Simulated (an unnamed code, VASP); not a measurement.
# MoSe2 in two plane-wave programs, part 2 of 3

Wanted: the spread between two codes on one cell, functional and k mesh. Of the first pair: The cell is taken from a series of runs on this material, whose earlier steps may have relaxed, scaled, displaced or heated it; both programs get it as it stands.

VASP 6.6.1 and the unnamed code.

So far: The structure; VASP: relaxation of cell and atoms, LDA.

### 3. The unnamed code: relaxation of cell and atoms, LDA

Level of this step: the unnamed code beside VASP: Kohn-Sham DFT, plane waves, LDA (unnamed code).

The unnamed code runs on its PAW soft_1 files.

The same cell, functional (in two slightly different forms) and mesh now go to the unnamed code, which takes its cutoff from its data sets.

The input, input.yaml:

```yaml
crystal:
  lattice:
    - [3.2481581261, 0.0, 0.0]
    - [-1.624079063, 2.8129874527, 0.0]
    - [0.0, 0.0, 12.7421834278]
  atoms:
    - { symbol: Se, position: [0.3333333333, 0.6666666667, 0.6199373608] }
    - { symbol: Se, position: [0.6666666667, 0.3333333333, 0.1199373608] }
    - { symbol: Se, position: [0.3333333333, 0.6666666667, 0.8800626392] }
    - { symbol: Se, position: [0.6666666667, 0.3333333333, 0.3800626392] }
    - { symbol: Mo, position: [0.3333333333, 0.6666666667, 0.25] }
    - { symbol: Mo, position: [0.6666666667, 0.3333333333, 0.75] }
kpoints:
  mp_grid: { grid: [12, 12, 3] }
hamiltonian:
  xc: lda
  pseudopotentials: { kind: paw, paw: { folder: soft_1 }, xc_functional: pbe }
scf:
  occupations: { method: fixed }
output:
  forces: true
  stress: true
  eigenvalues: true
relax:
  adjacent_minimum: "off"
  f_tol: 0.001
  max_steps: 60
  cell: { stress_tol: 0.01 }
```

On the command line:

```sh
dft run input.yaml --threads 8 --pin off --max-ram 16384MiB --backend cpu --events-out ev --progress --plain --runs-dir out
```

Numbers of over 12 decimals in the logs are rounded to 6 here.

Output:

```text
Engine: dft, aarch64-unknown-linux-gnu
Pseudopotentials: kind: paw
Pseudopotential: Se, paw, valence charge 16, recommended cutoff 420 eV (normal), soft_1/Se.paw
Pseudopotential: Mo, paw, valence charge 14, recommended cutoff 420 eV (normal), soft_1/Mo.paw
Functional definition: SPW92
  exchange = slater_x
  correlation = pw_c
Crystal: 6 atoms, lattice volume = 116.426 Å³
Basis set: ecut = 420 eV, 2299 PW (Γ)
Bands: 56, of which v1, the nominal top of the filled ones, is band 46 counted from 1 (45 counted from 0)
Symmetry: 24 space group operations
Space group: P63/mmc (ITA 194), of the structure as read, at distance tolerance 4.9e-5 Å
k-points: 38 of 432
Non-local potential: Se, projectors of the file, l = 0: 2, l = 1: 2, l = 2: 3, l = 3: 1
Non-local potential: Mo, projectors of the file, l = 0: 3, l = 1: 2, l = 2: 2, l = 3: 1
PAW form: soft (Blöchl's): semilocal exchange-correlation on the pseudo side does not see the compensation charge
PAW frozen core: Se, regenerated for the run's functional, and the local potential with it (the file was generated under x = pbe(κ = 0.804, μ = 0.219515), c = pbe(β = 0.066725))
PAW frozen core: Mo, regenerated for the run's functional, and the local potential with it (the file was generated under x = pbe(κ = 0.804, μ = 0.219515), c = pbe(β = 0.066725))
PAW one-centre angular grid: Se, 590 points (default); XC on 64 Gauss nodes
PAW one-centre angular grid: Mo, 590 points (default); XC on 64 Gauss nodes
Initial density: superposition of atomic densities (chi_scale 0.1, normalization cell, long waves kept (reshape's long-wave potential 0.08 eV rms))
Initial wavefunctions: pseudopotential atomic-orbital guess
Functional: x = slater, c = lda
SCF iter   1: F=—  HF=-31224.857032 eV  |F-HF|=—  |Δ(HF+E_count)|=         —  Δρ=4.40e-2  dr2=5.90e0  ethr=3.10e-3  ⟨swp⟩=4.8  Hψ=6531  notcnv=0  defer=233
preconditioner: auto → Resta (q_TF=auto, 2.623 Å⁻¹)  ε∞=6.4  [insulator: Δε(μ)=0.726 eV  Ē_g=8.922 eV  n_scr=40 (ndim 8)  ℏωp=20.6 eV  f_vac=0.012  ε∞_Penn≈6.4]
SCF iter   2: F=—  HF=-31223.697525 eV  |F-HF|=—  |Δ(HF+E_count)|=    1.16e0  Δρ=2.68e-2  dr2=1.50e0  ethr=3.10e-3  ⟨swp⟩=2.0  Hψ=2915  notcnv=0  defer=179
SCF iter   3: F=—  HF=-31223.284857 eV  |F-HF|=—  |Δ(HF+E_count)|=   4.13e-1  Δρ=1.26e-2  dr2=5.56e-1  ethr=1.63e-3  ⟨swp⟩=2.5  Hψ=3086  notcnv=0  defer=161
SCF iter   4: F=—  HF=-31223.212016 eV  |F-HF|=—  |Δ(HF+E_count)|=   7.28e-2  Δρ=3.36e-3  dr2=1.63e-2  ethr=6.04e-4  ⟨swp⟩=2.0  Hψ=2544  notcnv=0  defer=279
SCF iter   5: F=—  HF=-31223.208939 eV  |F-HF|=—  |Δ(HF+E_count)|=   3.08e-3  Δρ=7.27e-4  dr2=1.81e-3  ethr=1.77e-5  ⟨swp⟩=2.3  Hψ=3610  notcnv=0  defer=304
SCF iter   6: F=—  HF=-31223.208830 eV  |F-HF|=—  |Δ(HF+E_count)|=   1.09e-4  Δρ=2.58e-4  dr2=8.82e-5  ethr=1.97e-6  ⟨swp⟩=2.0  Hψ=3769  notcnv=0  defer=301
SCF iter   7: F=—  HF=-31223.208753 eV  |F-HF|=—  |Δ(HF+E_count)|=   7.73e-5  Δρ=1.00e-4  dr2=2.69e-5  ethr=9.59e-8  ⟨swp⟩=2.0  Hψ=3724  notcnv=0  defer=100
SCF iter   8: F=—  HF=-31223.208755 eV  |F-HF|=—  |Δ(HF+E_count)|=   2.08e-6  Δρ=3.69e-5  dr2=1.15e-6  ethr=2.93e-8  ⟨swp⟩=2.0  Hψ=2573  notcnv=0  defer=96
SCF iter   9: F=-31223.208756 eV  HF=-31223.208756 eV  |F-HF|=1.96e-8  |Δ(HF+E_count)|=   8.75e-7  Δρ=6.73e-6  dr2=4.50e-8  ethr=1.09e-10  ⟨swp⟩=11.0  Hψ=10954  notcnv=0
SCF 1 converged in 9 iterations: F = -31223.208756 eV  dr2 = 4.50e-8
  greatest PAW one-centre occupation: 1.000 electrons in one spin orbital (limit 2), on the Se atom at site 2 (counted from 0), in its partial waves of l = 2
relax step   1: F+E_penalty+E_count = -31223.20875604 eV  Δ(F+E_penalty+E_count) = +0.000e0 eV  max|allowed force component| = 6.746e-4 eV/Å  Δτ_max = 0.0000 Å  P = -0.006 GPa  Ω = 116.426 Å³  (9 SCF iters, dr2 threshold 1.00e-7 eV, accepted)
Initial density: handed on by an earlier stage of this run
Initial wavefunctions: pseudopotential atomic-orbital guess (no wavefunctions were taken with the density)
iter 1 solved again at ethr=6.37e-8 eV; its pass at ethr=3.10e-3 eV (dr2=5.86e-5 eV) is discarded
SCF iter   1: F=—  HF=-31223.208756 eV  |F-HF|=—  |Δ(HF+E_count)|=         —  Δρ=6.61e-6  dr2=4.51e-8  ethr=6.37e-8  ⟨swp⟩=3.8  Hψ=12518  notcnv=0  defer=304
preconditioner: auto → Resta (q_TF=auto, 2.623 Å⁻¹)  ε∞=6.5  [insulator: Δε(μ)=0.759 eV  Ē_g=8.781 eV  n_scr=40 (ndim 8)  ℏωp=20.6 eV  f_vac=0.027  ε∞_Penn≈6.5]
SCF iter   2: F=—  HF=-31223.208756 eV  |F-HF|=—  |Δ(HF+E_count)|=   2.95e-7  Δρ=4.80e-6  dr2=1.68e-8  ethr=4.90e-11  ⟨swp⟩=2.4  Hψ=3708  notcnv=0  defer=179
SCF iter   3: F=—  HF=-31223.208756 eV  |F-HF|=—  |Δ(HF+E_count)|=   1.16e-8  Δρ=2.23e-6  dr2=1.13e-8  ethr=1.83e-11  ⟨swp⟩=2.0  Hψ=2624  notcnv=0  defer=179
SCF iter   4: F=—  HF=-31223.208756 eV  |F-HF|=—  |Δ(HF+E_count)|=  4.77e-10  Δρ=6.91e-7  dr2=6.17e-10  ethr=1.23e-11  ⟨swp⟩=2.2  Hψ=2498  notcnv=0  defer=179
SCF iter   5: F=—  HF=-31223.208756 eV  |F-HF|=—  |Δ(HF+E_count)|=  1.56e-10  Δρ=2.88e-7  dr2=1.33e-10  ethr=1.00e-12  ⟨swp⟩=2.1  Hψ=2649  notcnv=0  defer=179
SCF iter   6: F=—  HF=-31223.208756 eV  |F-HF|=—  |Δ(HF+E_count)|=  2.18e-11  Δρ=9.55e-8  dr2=1.00e-11  ethr=1.00e-12  ⟨swp⟩=1.0  Hψ=2050  notcnv=0  defer=179
SCF iter   7: F=-31223.208756 eV  HF=-31223.208756 eV  |F-HF|=1.46e-11  |Δ(HF+E_count)|=  3.64e-12  Δρ=3.18e-8  dr2=1.51e-12  ethr=1.00e-12  ⟨swp⟩=11.8  Hψ=11641  notcnv=0
SCF 2 converged in 7 iterations: F = -31223.208756 eV  dr2 = 1.51e-12
relax step   2: F+E_penalty+E_count = -31223.20875606 eV  Δ(F+E_penalty+E_count) = -1.478e-8 eV  max|allowed force component| = 6.163e-4 eV/Å  Δτ_max = 0.0000 Å  P = -0.006 GPa  Ω = 116.426 Å³  stress off target by 9.03e-3 GPa  SCF on the basis re-selected at this cell (its energy is not comparable with the rows above)  (7 SCF iters)
basis re-selected at this cell: Δ(F+E_penalty+E_count) = -1.478e-8 eV, ΔP = -0.000 GPa vs the last step (what re-selecting the basis moved, of the pressure what is left beyond the Pulay correction that the steps carried, after the strain that the cell walked since its last selection, with what the two solves' SCF thresholds leave and, on support functions, any second-order correction that the steps lacked; it is no m [...]
SCF converged after 7 iterations
Free energy (F): -31223.208756 eV
Harris-Foulkes:  -31223.208756 eV  (|F-HF|=1.46e-11)
Internal energy: -31223.208756 eV  (E = F + TS)
E sigma→0 (E₀):  -31223.208756 eV
Fermi energy:    12.488500 eV
--- Per-component energies (eV) ---
  E_band       = -1632.820225
  E_kinetic    = 1296.501772
  E_local      = -12411.646605  (includes V_loc(G=0)·N_el)
  E_nonlocal   = -1093.373843
  E_hartree    = 6242.709684
  E_xc         = -693.098195
  E_vxc        = -805.662787  (∫ρ·V_xc dr)
  E_paw        = -14383.423690  (= ΣΔE_a)
  E_vpaw       = -1104.056630  (= ΣTr[D̂ρ^β])
  E_aug_tail   = -0.001424  (compensation charges beyond the density's cutoff)
  E_ewald      = -10190.691526
  E_core_change = 9.815071  (= ΣΔE_core)
  E_smearing   = -0.000000  (= −TS)
  E_closure    = -0.000000  (closes the sum)
  Σ components = -31223.208756   (vs F -31223.208756, Δ=0.00e0)
--- Forces (eV/Å), atoms counted from 1 ---
  atom   1  Se    -0.00000000     0.00000000    -0.00061629
  atom   2  Se     0.00000000    -0.00000000    -0.00061629
  atom   3  Se    -0.00000000     0.00000000     0.00061629
  atom   4  Se     0.00000000    -0.00000000     0.00061629
  atom   5  Mo    -0.00000000     0.00000000     0.00000000
  atom   6  Mo     0.00000000    -0.00000000     0.00000000
  max |Σ_I F_I| component: 6.94e-18 eV/Å
--- Stress (GPa, compression-positive) ---
       -0.004154       0.000000       0.000000
       -0.000000      -0.004154       0.000000
        0.000000       0.000000      -0.009029
  P = ⅓ Tr σ = -0.0058 GPa (-0.058 kbar)
--- Band table (eV; the first three rows and the last of 38) ---
  k-point 0: bands = [... 42 lower, 10.9664, 11.2261, 11.7418, 12.4885, 15.0448, 15.0448, 15.1234, 15.1234, ... 6 higher]
  k-point 1: bands = [... 42 lower, 10.9528, 10.9528, 12.1385, 12.4120, 15.0522, 15.0522, 15.0827, 15.0827, ... 6 higher]
  k-point 2: bands = [... 42 lower, 10.9619, 11.2570, 11.9164, 12.3173, 14.8185, 14.8357, 14.9083, 15.0169, ... 6 higher]
  k-point 37: bands = [... 42 lower, 9.9090, 9.9090, 11.9651, 12.0848, 13.6872, 13.6872, 14.2683, 14.8564, ... 6 higher]
--- Relaxed structure (1 steps of the walk, 1 accepted, 1 SCFs on fresh bases) ---
  F+E_penalty+E_count = -31223.20875606 eV   max|allowed force component| = 6.163e-4 eV/Å   (the final SCF, on the basis selected at the relaxed cell)
  cell:  # Å, volume = 116.4257 Å³
    - [3.248158, -2.8867506105958697e-11, 0.0]
    - [-1.624079, 2.812987, 0.0]
    - [0.0, 0.0, 12.7421834278]
  atoms:
    - { symbol: Se, position: [0.333333, 0.666667, 0.619937] }
    - { symbol: Se, position: [0.666667, 0.333333, 0.119937] }
    - { symbol: Se, position: [0.333333, 0.666667, 0.880063] }
    - { symbol: Se, position: [0.666667, 0.333333, 0.380063] }
    - { symbol: Mo, position: [0.333333, 0.666667, 0.250000] }
    - { symbol: Mo, position: [0.666667, 0.333333, 0.750000] }
```

Wall time 4.7 s (8 threads of Arm Neoverse V1, shared host); peak memory 0.71 GiB.

The column dr2 measures how far the density is from self-consistency, as an energy; F and HF (Harris–Foulkes) agree once it is small.

### 4. Side by side

Known differences besides the potentials themselves: the two LDA forms differ slightly; fixed occupations in the unnamed code, narrow Gaussian smearing in VASP; the data sets hold 92 valence electrons in the unnamed code (on its PAW soft_1 files) and 52 in VASP; the cutoff is 420 eV in the unnamed code and 500 eV in VASP; VASP's log shows a relativistic correction to its local exchange, the unnamed code's none; the unnamed code adds a Pulay correction to the stress that steers its cell, VASP none. Total energies have different zeros and are not compared.

Both answers:

```
                                         quantity  unnamed   VASP  difference
                                      volume (Å³)  116.43  116.81     -0.33 %
edge a after relaxation, in the typed setting (Å)   3.248   3.251     -0.10 %
edge c after relaxation, in the typed setting (Å)  12.742  12.759     -0.13 %
```

### 5. The unnamed code: relaxation, LDA

The two programs are compared at the cell with which this relaxation starts, whose forces are those of its first step.

The structure compared here is the start of the unnamed-code relaxation; VASP solves that cell, so the two are compared at the walk's first step.

input.yaml, the sections that differ from step 3:

```yaml
crystal:
  lattice:
    - [3.2263577503, 0.0, 0.0]
    - [-1.6131788751, 2.7941077734, 0.0]
    - [0.0, 0.0, 12.6566628414]
  atoms:
    - { symbol: Se, position: [0.3333333333, 0.6666666667, 0.6199373608] }
    - { symbol: Se, position: [0.6666666667, 0.3333333333, 0.1199373608] }
    - { symbol: Se, position: [0.3333333333, 0.6666666667, 0.8800626392] }
    - { symbol: Se, position: [0.6666666667, 0.3333333333, 0.3800626392] }
    - { symbol: Mo, position: [0.3333333333, 0.6666666667, 0.25] }
    - { symbol: Mo, position: [0.6666666667, 0.3333333333, 0.75] }
scf:
  occupations: { method: gaussian, width: 0.02 }
relax:
  adjacent_minimum: "off"
  f_tol: 0.001
  max_steps: 60
  cell: { stress_tol: 0.01, fix: [volume] }
# kpoints, hamiltonian, output: as in step 3
```

Output:

```text
[...]
Crystal: 6 atoms, lattice volume = 114.097 Å³
Basis set: ecut = 420 eV, 2287 PW (Γ)
Bands: 56, of which v1, the nominal top of the filled ones, is band 46 counted from 1 (45 counted from 0)
Symmetry: 24 space group operations
[...]
k-points: 38 of 432
[...]
- [3.238281, -2.8974232219789018e-11, 0.0]
    - [-1.619141, 2.804434, 0.0]
    - [0.0, 0.0, 12.563628]
  atoms:
    - { symbol: Se, position: [0.333333, 0.666667, 0.617973] }
    - { symbol: Se, position: [0.666667, 0.333333, 0.117973] }
    - { symbol: Se, position: [0.333333, 0.666667, 0.882027] }
    - { symbol: Se, position: [0.666667, 0.333333, 0.382027] }
    - { symbol: Mo, position: [0.333333, 0.666667, 0.250000] }
    - { symbol: Mo, position: [0.666667, 0.333333, 0.750000] }
[key lines of the parts left out:]
SCF converged after 6 iterations
Free energy (F): -31223.202179 eV
Fermi energy:    13.241727 eV
P = ⅓ Tr σ = 0.9629 GPa (9.629 kbar)
```

Wall time 11 s (8 threads of Arm Neoverse V1, shared host); peak memory 0.72 GiB.

### 6. VASP: single point, LDA, start cell, pair 2

The same cell, functional (in two slightly different forms), mesh and smearing now go to VASP, with its own data sets.

The input, INCAR:

```
SYSTEM = MoSe2
PREC = Accurate
ENCUT = 400
EDIFF = 1E-06
NELM = 120
ISMEAR = 0
SIGMA = 0.02
LREAL = .FALSE.
ALGO = Normal
GGA = CA
NBANDS = 32
LASPH = .TRUE.
LORBIT = 11
LWAVE = .FALSE.
LCHARG = .FALSE.
ISIF = 2
GGA_COMPAT = .FALSE.
EFERMI = MIDGAP
KPAR = 2
```

The input, POSCAR:

```
MoSe2
1.0
    3.2263580000      0.0000000000      0.0000000000
   -1.6131790000      2.7941080000      0.0000000000
    0.0000000000      0.0000000000     12.6566630000
Se Mo
4 2
Direct
    0.3333333930      0.6666667860      0.6199373405
    0.6666666070      0.3333332140      0.1199373800
    0.3333333930      0.6666667860      0.8800626200
    0.6666666070      0.3333332140      0.3800626595
    0.3333333930      0.6666667860      0.2500000198
    0.6666666070      0.3333332140      0.7499999802
```

The input, KPOINTS:

```
Automatic mesh
0
Gamma
12 12 3
0 0 0
```

Potentials, in the order of the species: Se and Mo_sv (LDA family, release 64).

On the command line:

```sh
mpirun -np 2 vasp_std
```

Output:

```text
[... set-up lines as in an earlier step ...]
 entering main loop
       N       E                     dE             d eps       ncg     rms          rms(c)
DAV:   1     0.392102746970E+03    0.39210E+03   -0.25452E+04  2752   0.125E+03
DAV:   2    -0.251494194472E+02   -0.41725E+03   -0.40588E+03  2944   0.359E+02
DAV:   3    -0.467730687432E+02   -0.21624E+02   -0.21461E+02  3024   0.709E+01
DAV:   4    -0.471693930195E+02   -0.39632E+00   -0.39550E+00  2944   0.935E+00
[...]
DAV:  12    -0.452345155238E+02    0.10536E-04   -0.62942E-05  3032   0.431E-02    0.221E-02
DAV:  13    -0.452345144653E+02    0.10585E-05   -0.27964E-05  2960   0.277E-02    0.132E-02
DAV:  14    -0.452345141335E+02    0.33180E-06   -0.31923E-06  2376   0.110E-02
   1 F= -.45234514E+02 E0= -.45234514E+02  d E =-.180403-150
```

OUTCAR, selected parts (step 6):

```text
  Total        2.2622495      2.2622495      2.7788443      0.0000000      0.0000000      0.0000000
  in kB       31.7669944     31.7669947     39.0211289      0.0000000      0.0000000      0.0000000
  external PRESSURE =      34.1850393 kB  Pullay stress =       0.0000000 kB

 POSITION                                       TOTAL-FORCE (eV/Angst)
 -----------------------------------------------------------------------------------
     -0.00000      1.86274      7.84634         0.000000      0.000000     -0.411974
      1.61318      0.93137      1.51801         0.000000      0.000000     -0.411974
     -0.00000      1.86274     11.13866         0.000000      0.000000      0.411974
      1.61318      0.93137      4.81033         0.000000      0.000000      0.411974
     -0.00000      1.86274      3.16417        -0.000000      0.000000      0.000000
      1.61318      0.93137      9.49250        -0.000000     -0.000000     -0.000000
 -----------------------------------------------------------------------------------
    total drift:                               -0.000032     -0.000242      0.000089

  FREE ENERGIE OF THE ION-ELECTRON SYSTEM (eV)
  ---------------------------------------------------
  free  energy   TOTEN  =       -45.2345141335 eV

  energy  without entropy=      -45.2345141335  energy(sigma->0) =      -45.23451413

[... 1 part as in an earlier step ...]

[... 2 further parts left out ...]
[key lines of the parts left out:]
E-fermi :   7.5600
```

The run ends at a pressure of 3.42 GPa, with forces up to 0.41 eV/Å.

### 7. Side by side

What differs besides the data sets and the points named for the pairs above, as far as they apply: the data sets hold 92 valence electrons in the unnamed code (on its PAW soft_1 files) and 52 in VASP; the cutoff is 420 eV in the unnamed code and 400 eV in VASP. Total energies have different zeros and are not compared.

Forces (eV/Å; atoms numbered as in POSCAR):

```
atom       unnamed x, y, z          VASP x, y, z
 Se1  0.000, 0.000, -0.328  0.000, 0.000, -0.412
 Se2  0.000, 0.000, -0.328  0.000, 0.000, -0.412
 Se3   0.000, 0.000, 0.328   0.000, 0.000, 0.412
 Se4   0.000, 0.000, 0.328   0.000, 0.000, 0.412
 Mo5   0.000, 0.000, 0.000   0.000, 0.000, 0.000
 Mo6   0.000, 0.000, 0.000   0.000, 0.000, 0.000
```

The forces differ by 40 meV/Å r.m.s., which is 20.5 % of the r.m.s. force of 0.194 eV/Å (both taken over all components).

[end of part 2 of 3]

[Lines on the potential files, build, host, timing and source positions are cut from VASP's logs without a mark.]

[Logs are printed without paths, hosts, clocks, repeated set-up lines and the standing remarks that a program may print on its own settings, such as how far it seeks lower states.]

[Hosts, paths, dates, database ids (printed as entryN), source tags and the programs' standing remarks are cut or masked in the printed files.]

[VASP runs that did not converge can be left out without a line of their own.]
